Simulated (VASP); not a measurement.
# ZnIn15O23 (a cell with a defect) in VASP: settings compared

Aim: see how the results for ZnIn15O23 (a cell with a defect) move with the level of theory and the settings. Levels: PBE, r2SCAN. Tasks: single point.

All numbers are computed with VASP 6.6.1; they aren't measurements. Logs are shortened: lines on timing, memory, paths and dates and some standing lists are left out, and cuts for length are marked.

## (1) The cell of the first run

The cell holds a defect, 39 atoms: a = 8.910 Å, b = 8.910 Å, c = 8.910 Å, α = 109.47°, β = 109.47°, γ = 109.47°.

## (2) Single point, PBE

Input file INCAR:

```
PREC = Accurate
ENCUT = 520
EDIFF = 1E-6
ISMEAR = 0
SIGMA = 0.01
LREAL = Auto
LASPH = T
NELM = 120
ALGO = Normal
ISIF = 2
LWAVE = F
LCHARG = T
GGA = PE
LELF = T
LVHAR = T
NBANDS = 198
NELECT = 346.0
GGA_COMPAT = F
```

Input file KPOINTS:

```
Automatic mesh
0
Gamma
  1 1 1
  0.25 0.25 0.25
```

Input file POSCAR:

```
ZnIn15O23
1.0
   -5.1442825144      5.1442825144      5.1442825144
    5.1442825144     -5.1442825144      5.1442825144
    5.1442825144      5.1442825144     -5.1442825144
In Zn O
15 1 23
Direct
    0.2868613756      0.5354670654      0.7449299375
    0.7181421577      0.4702937315      0.2570748670
   -0.0004274846      0.4964627794      0.0002546343
   -0.0007536991      0.0015912222      0.5018321371
    0.7492569186      0.2860359186      0.5356595340
    0.2712959653      0.7274242857      0.4759382135
    0.7390146625     -0.0007314822      0.7219462569
    0.2161088893      0.9667192295      0.2516553525
    0.5344580764      0.7480449199      0.2787636653
    0.7495412278      0.7828132536      0.0304494945
    0.4997200366      0.0035624069      0.0038120051
    0.2458820949      0.2204896921      0.9694112085
    0.4670091988      0.2541079364      0.7175716553
    0.9727334212      0.2563424575      0.2186876672
    0.0296359141      0.7496371016      0.7809898885
    0.4910184395      0.4722837254      0.4885749577
    0.7661778191      0.5432393242      0.5384209024
    0.5054825990      0.2406198562      0.9677488988
    0.7729556227      0.7276676556      0.2617822662
    0.2452428590      0.4653953473      0.4633383301
    0.2698781197      0.0090248148      0.0441370062
    0.4577274742      0.4717067842      0.2400383221
    0.9592095840      0.7283846191      0.9959967585
    0.7379789321      0.2322961236      0.2741614299
    0.9702866227      0.5140938859      0.2437611510
    0.2332216974      0.9650034309      0.5081427646
    0.0366040768      0.2674926404      0.0032140292
    0.0387740731      0.4941234714      0.7647038477
    0.7272238374      0.9944502564      0.9633868184
    0.2759691503      0.7352786612      0.2296957958
    0.9879102927      0.9559955547      0.7265019078
    0.7277018796      0.2669704646      0.7728717424
    0.2653080018      0.7747520215      0.7300509329
    0.2277591384      0.2748253573      0.7362224252
    0.4905327806      0.7632088296      0.0341577703
    0.0090843606      0.0472761916      0.2731017530
    0.7601254279      0.0340855272      0.4811562386
    0.5451758067      0.5374123060      0.7684044905
    0.4625817977      0.2236755676      0.4547936312
```

Potentials or basis: VASP PAW PBE potentials, release 64 (In_d, Zn, O).

Started as:

```console
> cat potpaw_PBE.64/In_d/POTCAR potpaw_PBE.64/Zn/POTCAR potpaw_PBE.64/O/POTCAR > POTCAR
> mpirun -np 1 vasp_std > vasp.out
```

OUTCAR:

```text
PREC = Accurate
   ENCUT = 520
   EDIFF = 1E-6
   ISMEAR = 0
   LREAL = Auto
   LASPH = T
   NELM = 120
   ISIF = 2
   GGA = PE
   NELECT = 346.0

 ion  position               nearest neighbor table
   1  0.287  0.535  0.745-  34 2.17  28 2.19  38 2.23  35 2.23  20 2.24  33 2.25   6 3.37  16 3.38
                            13 3.38  10 3.40  11 3.42  15 3.46  14 3.85   4 3.90   9 3.91   5 3.94
   2  0.718  0.470  0.257-  19 2.16  25 2.20  17 2.21  24 2.24  18 2.25  22 2.28  16 3.34   9 3.38
                             5 3.39  11 3.41  14 3.44  12 3.46  15 3.83   4 3.87   3 3.92  10 3.94
   3  1.000  0.496  0.000-  27 2.18  32 2.20  23 2.22  25 2.23  28 2.23  30 2.24  14 3.34   5 3.39
                             8 3.43  15 3.44   6 3.48   7 3.63  12 3.81  13 3.89   9 3.90  10 3.91
   4  0.999  0.002  0.502-  31 2.20  37 2.20  26 2.20  34 2.21  19 2.23  36 2.23   9 3.39   8 3.41
                            12 3.41  13 3.41  10 3.44   7 3.50  15 3.87   2 3.87   5 3.90   1 3.90
   5  0.749  0.286  0.536-  37 2.18  24 2.18  39 2.22  17 2.24  32 2.24  28 2.24  16 3.25   2 3.39
                             3 3.39  15 3.40  13 3.40   7 3.47  11 3.88   4 3.90   8 3.90   9 3.94
   6  0.271  0.727  0.476-  33 2.18  26 2.19  20 2.23  30 2.23  25 2.32   9 3.36   1 3.37   8 3.42
                             7 3.42  16 3.46  14 3.47   3 3.48  11 3.86  13 3.87   4 3.98  15 3.99
   7  0.739  0.999  0.722-  29 2.20  32 2.32  37 2.33  31 2.36  27 2.52   9 3.24   6 3.42   5 3.47
                             4 3.50  14 3.62   3 3.63  12 3.70  11 3.80  13 3.83  10 3.84  15 3.95
   8  0.216  0.967  0.252-  39 2.14  21 2.17  36 2.23  23 2.24  26 2.24  30 2.26   4 3.41   6 3.42
                            10 3.42  13 3.42   3 3.43  15 3.45  11 3.88   5 3.90  14 3.91  12 3.92
   9  0.534  0.748  0.279-  35 2.14  30 2.15  22 2.19  37 2.21  19 2.24   7 3.24   6 3.36   2 3.38
                             4 3.39  10 3.40  12 3.86  11 3.87   3 3.90   1 3.91   8 3.93   5 3.94
  10  0.750  0.783  0.030-  38 2.16  23 2.17  29 2.21  19 2.23  35 2.27  36 2.28   1 3.40   9 3.40
                             8 3.42  11 3.43   4 3.44  14 3.47   7 3.84  13 3.87  15 3.87   3 3.91
  11  0.500  0.004  0.004-  29 2.20  21 2.21  24 2.21  33 2.22  35 2.22  18 2.23   2 3.41   1 3.42
                            15 3.43  10 3.43  12 3.43  14 3.45   7 3.80   6 3.86   9 3.87   8 3.88
  12  0.246  0.220  0.969-  27 2.13  22 2.22  21 2.25  34 2.25  18 2.27  31 2.28   4 3.41  11 3.43
                            15 3.45   2 3.46  13 3.47   7 3.70   3 3.81  14 3.82   9 3.86   8 3.92
  13  0.467  0.254  0.718-  32 2.16  18 2.19  38 2.22  39 2.25  26 2.25  34 2.25  16 3.26   1 3.38
                             5 3.40   4 3.41   8 3.42  12 3.47   7 3.83  10 3.87   6 3.87   3 3.89
  14  0.973  0.256  0.219-  36 2.17  27 2.20  20 2.21  25 2.24  24 2.26  29 2.27   3 3.34   2 3.44
                            11 3.45   6 3.47  10 3.47   7 3.62  12 3.82   1 3.85   8 3.91   4 3.92
  15  0.030  0.750  0.781-  17 2.16  31 2.16  33 2.25  23 2.25  28 2.26  21 2.27   5 3.40  11 3.43
                             3 3.44  12 3.45   8 3.45   1 3.46   2 3.83   4 3.87  10 3.87   7 3.95
  16  0.491  0.472  0.489-  39 2.05  20 2.10  22 2.13  17 2.16  38 2.20   5 3.25  13 3.26   2 3.34
                             1 3.38   6 3.46
  17  0.766  0.543  0.538-  15 2.16  16 2.16   2 2.21   5 2.24
  18  0.505  0.241  0.968-  13 2.19  11 2.23   2 2.25  12 2.27
  19  0.773  0.728  0.262-   2 2.16   4 2.23  10 2.23   9 2.24
  20  0.245  0.465  0.463-  16 2.10  14 2.21   6 2.23   1 2.24
  21  0.270  0.009  0.044-   8 2.17  11 2.21  12 2.25  15 2.27
  22  0.458  0.472  0.240-  16 2.13   9 2.19  12 2.22   2 2.28
[... 15 lines left out ...]
  38  0.545  0.537  0.768-  10 2.16  16 2.20  13 2.22   1 2.23
  39  0.463  0.224  0.455-  16 2.05   8 2.14   5 2.22  13 2.25

  LATTYP: Found a body centered cubic cell.
 ALAT       =    10.2885650288

  Lattice vectors:

 A1 = (  -5.1442825144,   5.1442825144,   5.1442825144)
 A2 = (   5.1442825144,  -5.1442825144,   5.1442825144)
 A3 = (   5.1442825144,   5.1442825144,  -5.1442825144)

Analysis of symmetry for initial positions (statically):
=====================================================================
 Subroutine PRICEL returns:
 Original cell was already a primitive cell.

 Routine SETGRP: Setting up the symmetry group for a
 body centered cubic supercell.

 Subroutine GETGRP returns: Found  1 space group operations
 (whereof  1 operations were pure point group operations)
 out of a pool of 48 trial point group operations.

The static configuration has the point symmetry C_1 .

Analysis of symmetry for dynamics (positions and initial velocities):
=====================================================================
 Subroutine PRICEL returns:
 Original cell was already a primitive cell.

 Routine SETGRP: Setting up the symmetry group for a
 body centered cubic supercell.

 Subroutine GETGRP returns: Found  1 space group operations
 (whereof  1 operations were pure point group operations)
 out of a pool of 48 trial point group operations.

The dynamic configuration has the point symmetry C_1 .

 Subroutine INISYM returns: Found  1 space group operations
 (whereof  1 operations are pure point group operations),
 and found     1 'primitive' translations

----------------------------------------------------------------------------------------

                                     Primitive cell

  volume of cell :     544.5458

  direct lattice vectors                    reciprocal lattice vectors
    -5.144282514  5.144282514  5.144282514     0.000000000  0.097195284  0.097195284
     5.144282514 -5.144282514  5.144282514     0.097195284  0.000000000  0.097195284
     5.144282514  5.144282514 -5.144282514     0.097195284  0.097195284  0.000000000

  length of vectors
     8.910158683  8.910158683  8.910158683     0.137454889  0.137454889  0.137454889

  position of ions in fractional coordinates (direct lattice)
     0.286861376  0.535467065  0.744929937
     0.718142158  0.470293731  0.257074867
     0.999572515  0.496462779  0.000254634
     0.999246301  0.001591222  0.501832137
     0.749256919  0.286035919  0.535659534
     0.271295965  0.727424286  0.475938214
[... 31 lines left out ...]
     0.545175807  0.537412306  0.768404491
     0.462581798  0.223675568  0.454793631

  ion indices of the primitive-cell ions
   primitive index   ion index
                 1           1
                 2           2
                 3           3
                 4           4
                 5           5
                 6           6
[... 31 lines left out ...]
                38          38
                39          39

----------------------------------------------------------------------------------------

 KPOINTS: Automatic mesh

Automatic generation of k-mesh.
 Grid dimensions read from file:
 generate k-points for:    1    1    1

 Generating k-lattice:

  Cartesian coordinates                     Fractional coordinates (reciprocal lattice)
     0.000000000  0.097195284  0.097195284     1.000000000  0.000000000  0.000000000
     0.097195284  0.000000000  0.097195284     0.000000000  1.000000000  0.000000000
     0.097195284  0.097195284  0.000000000     0.000000000  0.000000000  1.000000000

  Length of vectors
     0.137454889  0.137454889  0.137454889

  Shift w.r.t. Gamma in fractional coordinates (k-lattice)
     0.250000000  0.250000000  0.250000000

 Subroutine IBZKPT returns following result:
 ===========================================

 Found      1 irreducible k-points:

 Following reciprocal coordinates:
            Coordinates               Weight
  0.250000  0.250000  0.250000      2.000000
   k-points           NKPTS =      1   k-points in BZ     NKDIM =      1   number of bands    NBANDS=    198
   number of dos      NEDOS =    301   number of ions     NIONS =     39
   total plane-waves  NPLWV = 343000
   dimension x,y,z NGX =    70 NGY =   70 NGZ =   70
   dimension x,y,z NGXF=   140 NGYF=  140 NGZF=  140
   ions per type =              15   1  23
   NGX,Y,Z   is equivalent  to a cutoff of  13.06, 13.06, 13.06 a.u.
   NGXF,Y,Z  is equivalent  to a cutoff of  26.12, 26.12, 26.12 a.u.
 SYSTEM =  unknown system
   PREC   = accura    normal or accurate (medium, high low for compatibility)
   ISTART =      0    job   : 0-new  1-cont  2-samecut
   ICHARG =      2    charge: 1-file 2-atom 10-const
   ISPIN  =      1    spin polarized calculation?
   LNONCOLLINEAR =      F non collinear calculations
   LSORBIT =      F    spin-orbit coupling
   LASPH  =      T    aspherical Exc in radial PAW
   ENCUT  =  520.0 eV  38.22 Ry    6.18 a.u.  16.57 16.57 16.57*2*pi/ulx,y,z
   NELM   =    120;   NELMIN=  2; NELMDL= -5     # of ELM steps
   EDIFF  = 0.1E-05   stopping-criterion for ELM
   LREAL  =      T    real-space projection
   EDIFFG = 0.1E-04   stopping-criterion for IOM
   NSW    =      0    number of steps for IOM
[... 5 lines left out ...]
   TEBEG  =    0.0;   TEEND  =   0.0 temperature during run
   PSTRESS=    0.0 pullay stress
   NELECT =     346.0000    total number of electrons
   NUPDOWN=      -1.0000    fix difference up-down
   EMIN   =  10.00;   EMAX   =-10.00  energy-range for DOS
   EFERMI =   0.00;   METHOD = LEGACY
   ISMEAR =     0;   SIGMA  =   0.01  broadening in eV -4-tet -1-fermi 0-gaus
   EFERMI_NEDOS =   21; number of points for ismear=-14 and -15
   IALGO  =     38    algorithm
   IMIX   =      4    mixing-type and parameters
     AMIX     =   0.40;   BMIX     =  1.00
     AMIX_MAG =   1.60;   BMIX_MAG =  1.00
  volume/ion in A,a.u.               =      13.96        94.23
  Fermi-wavevector in a.u.,A,eV,Ry     =   1.407415  2.659628 26.950636  1.980816
  Thomas-Fermi vector in A             =   2.529676
   LORBIT       =      0    0 simple, 1 ext, 2 COOP (PROOUT), +10 PAW based schemes
   GGA     = PE    functional components
   LHFCALC =     F    Hartree Fock is set to
   AEXX    =    0.0000 exact exchange contribution
   IVDW    =     0    specifies the selected vdW correction
   LEPSILON=     F    determine dielectric tensor
   LRPA    =     F    only Hartree local field effects (RPA)
 non-spin polarized calculation
 Gauss-broadening in eV      SIGMA  =   0.01
  energy-cutoff  :      520.00
  volume of cell :      544.55
 maximum number of plane-waves:     14672
 NGX is ok and might be reduce to    70
   NGX = 33   NGY = 33   NGZ = 33

 number of electron     345.9999995 magnetization

 Free energy of the ion-electron system (eV)
  ---------------------------------------------------
  ext. energy  EPLUGINS =         0.00000000
  ---------------------------------------------------
  free energy    TOTEN  =      -206.12905971 eV

  energy without entropy =     -206.12905971  energy(sigma->0) =     -206.12905971

 E-fermi :   6.2144     XC(G=0): -10.6818

 val. band max:        6.1083970060   @ k =   0.2500   0.2500   0.2500
 cond. band min:       7.7262298409   @ k =   0.2500   0.2500   0.2500
 fundamental gap:      1.6178328349
 Fermi energy:         6.2144413756

 k-point     1 :       0.2500    0.2500    0.2500
  band No.  band energies     occupation
      1     -12.6733      2.00000
      2     -12.6220      2.00000
      3     -12.5620      2.00000
      4     -12.4966      2.00000
      5     -12.2780      2.00000
      6     -12.2584      2.00000
[... 177 lines left out ...]
    184      10.2450      0.00000
    185      10.2935      0.00000
 [bands above 185 left out]

------------------------ aborting loop because EDIFF is reached ----------------------------------------

  FORCE on cell =-STRESS in cart. coord.  units (eV):
  Direction    XX          YY          ZZ          XY          YZ          ZX
  --------------------------------------------------------------------------------------
  -------------------------------------------------------------------------------------
  Total        7.0685832      8.3175437      7.1287918     -0.9928893     -3.5365133     -1.0470692
  in kB       20.7973756     24.4721006     20.9745229     -2.9213056    -10.4052245     -3.0807152
  external PRESSURE =      22.0813330 kB  Pullay stress =       0.0000000 kB

 VOLUME and BASIS-vectors are now :
 -----------------------------------------------------------------------------
  energy-cutoff  :      520.00
  volume of cell :      544.55
      direct lattice vectors                 reciprocal lattice vectors
    -5.144282514  5.144282514  5.144282514     0.000000000  0.097195284  0.097195284
     5.144282514 -5.144282514  5.144282514     0.097195284  0.000000000  0.097195284
     5.144282514  5.144282514 -5.144282514     0.097195284  0.097195284  0.000000000

 POSITION                                       TOTAL-FORCE (eV/Angst)
 -----------------------------------------------------------------------------------
      5.11103      2.55323      0.39816         0.008924      0.000072      0.005400
      0.04746      2.59747      4.79118         0.003899      0.002058      0.011974
     -2.58683      2.58945      7.69472         0.001228      0.001776     -0.001342
     -2.55065      7.71379      2.56702         0.005203     -0.003359     -0.009731
      0.37264      5.13852      2.57025        -0.012529      0.013607     -0.006502
      4.79481      0.10191      2.68934         0.000585      0.008807      0.009903
[... 31 lines left out ...]
      3.91295      3.99283      1.61625        -0.008221      0.000371      0.011934
      1.11059      3.56859      1.19071        -0.014740      0.006222     -0.007602
 -----------------------------------------------------------------------------------
    total drift:                               -0.001005      0.024998      0.011834

  FREE ENERGIE OF THE ION-ELECTRON SYSTEM (eV)
  ---------------------------------------------------
  free  energy   TOTEN  =      -206.1290597065 eV

  energy  without entropy=     -206.1290597065  energy(sigma->0) =     -206.12905971
```

It took 4.7 min on 1 thread of Intel Xeon Platinum 8488C (Sapphire Rapids), shared host; peak memory 0.69 GiB.

What came out:

```yaml
Free_energy: -206.1291 eV
Largest_force: 0.030 eV/Å
```

Forces on the atoms (eV/Å):
```
In   0.009  0.000  0.005
In   0.004  0.002  0.012
In   0.001  0.002 -0.001
In   0.005 -0.003 -0.010
In  -0.013  0.014 -0.007
In   0.001  0.009  0.010
In  -0.011  0.009 -0.005
In   0.001  0.008  0.001
In   0.029  0.007  0.002
In   0.005 -0.006  0.017
In  -0.017  0.003 -0.002
In  -0.004  0.005  0.001
In  -0.003 -0.001 -0.005
In   0.000  0.003 -0.011
In  -0.005 -0.007  0.000
Zn   0.015 -0.002  0.015
O    0.015 -0.009 -0.001
O   -0.001 -0.001  0.003
O   -0.010  0.004  0.009
O    0.000 -0.008 -0.019
O    0.002  0.000  0.009
O   -0.011 -0.011 -0.016
O   -0.003 -0.001 -0.004
O   -0.009  0.009  0.004
O    0.008  0.000  0.008
O    0.003  0.009 -0.007
O   -0.012 -0.006 -0.005
O   -0.006  0.009  0.003
O   -0.002 -0.003  0.008
O   -0.002 -0.020 -0.004
O    0.017 -0.009 -0.007
O   -0.007  0.017 -0.011
O    0.005 -0.010 -0.003
O    0.010 -0.002 -0.004
O   -0.003 -0.012 -0.002
O    0.008  0.001  0.000
O    0.002 -0.004  0.014
O   -0.008  0.000  0.012
O   -0.015  0.006 -0.008
```

Caveat: the k points lie up to 0.86 Å⁻¹ apart, too coarse for converged energies, forces and pressures; the cell carries a net charge on a neutralising background, which shifts energy and pressure; the cell is charged against a uniform background, so pressure and absolute levels hang on convention; spin-orbit coupling is left out, which moves the levels of the heavy elements.

[end of part 1 of 2]
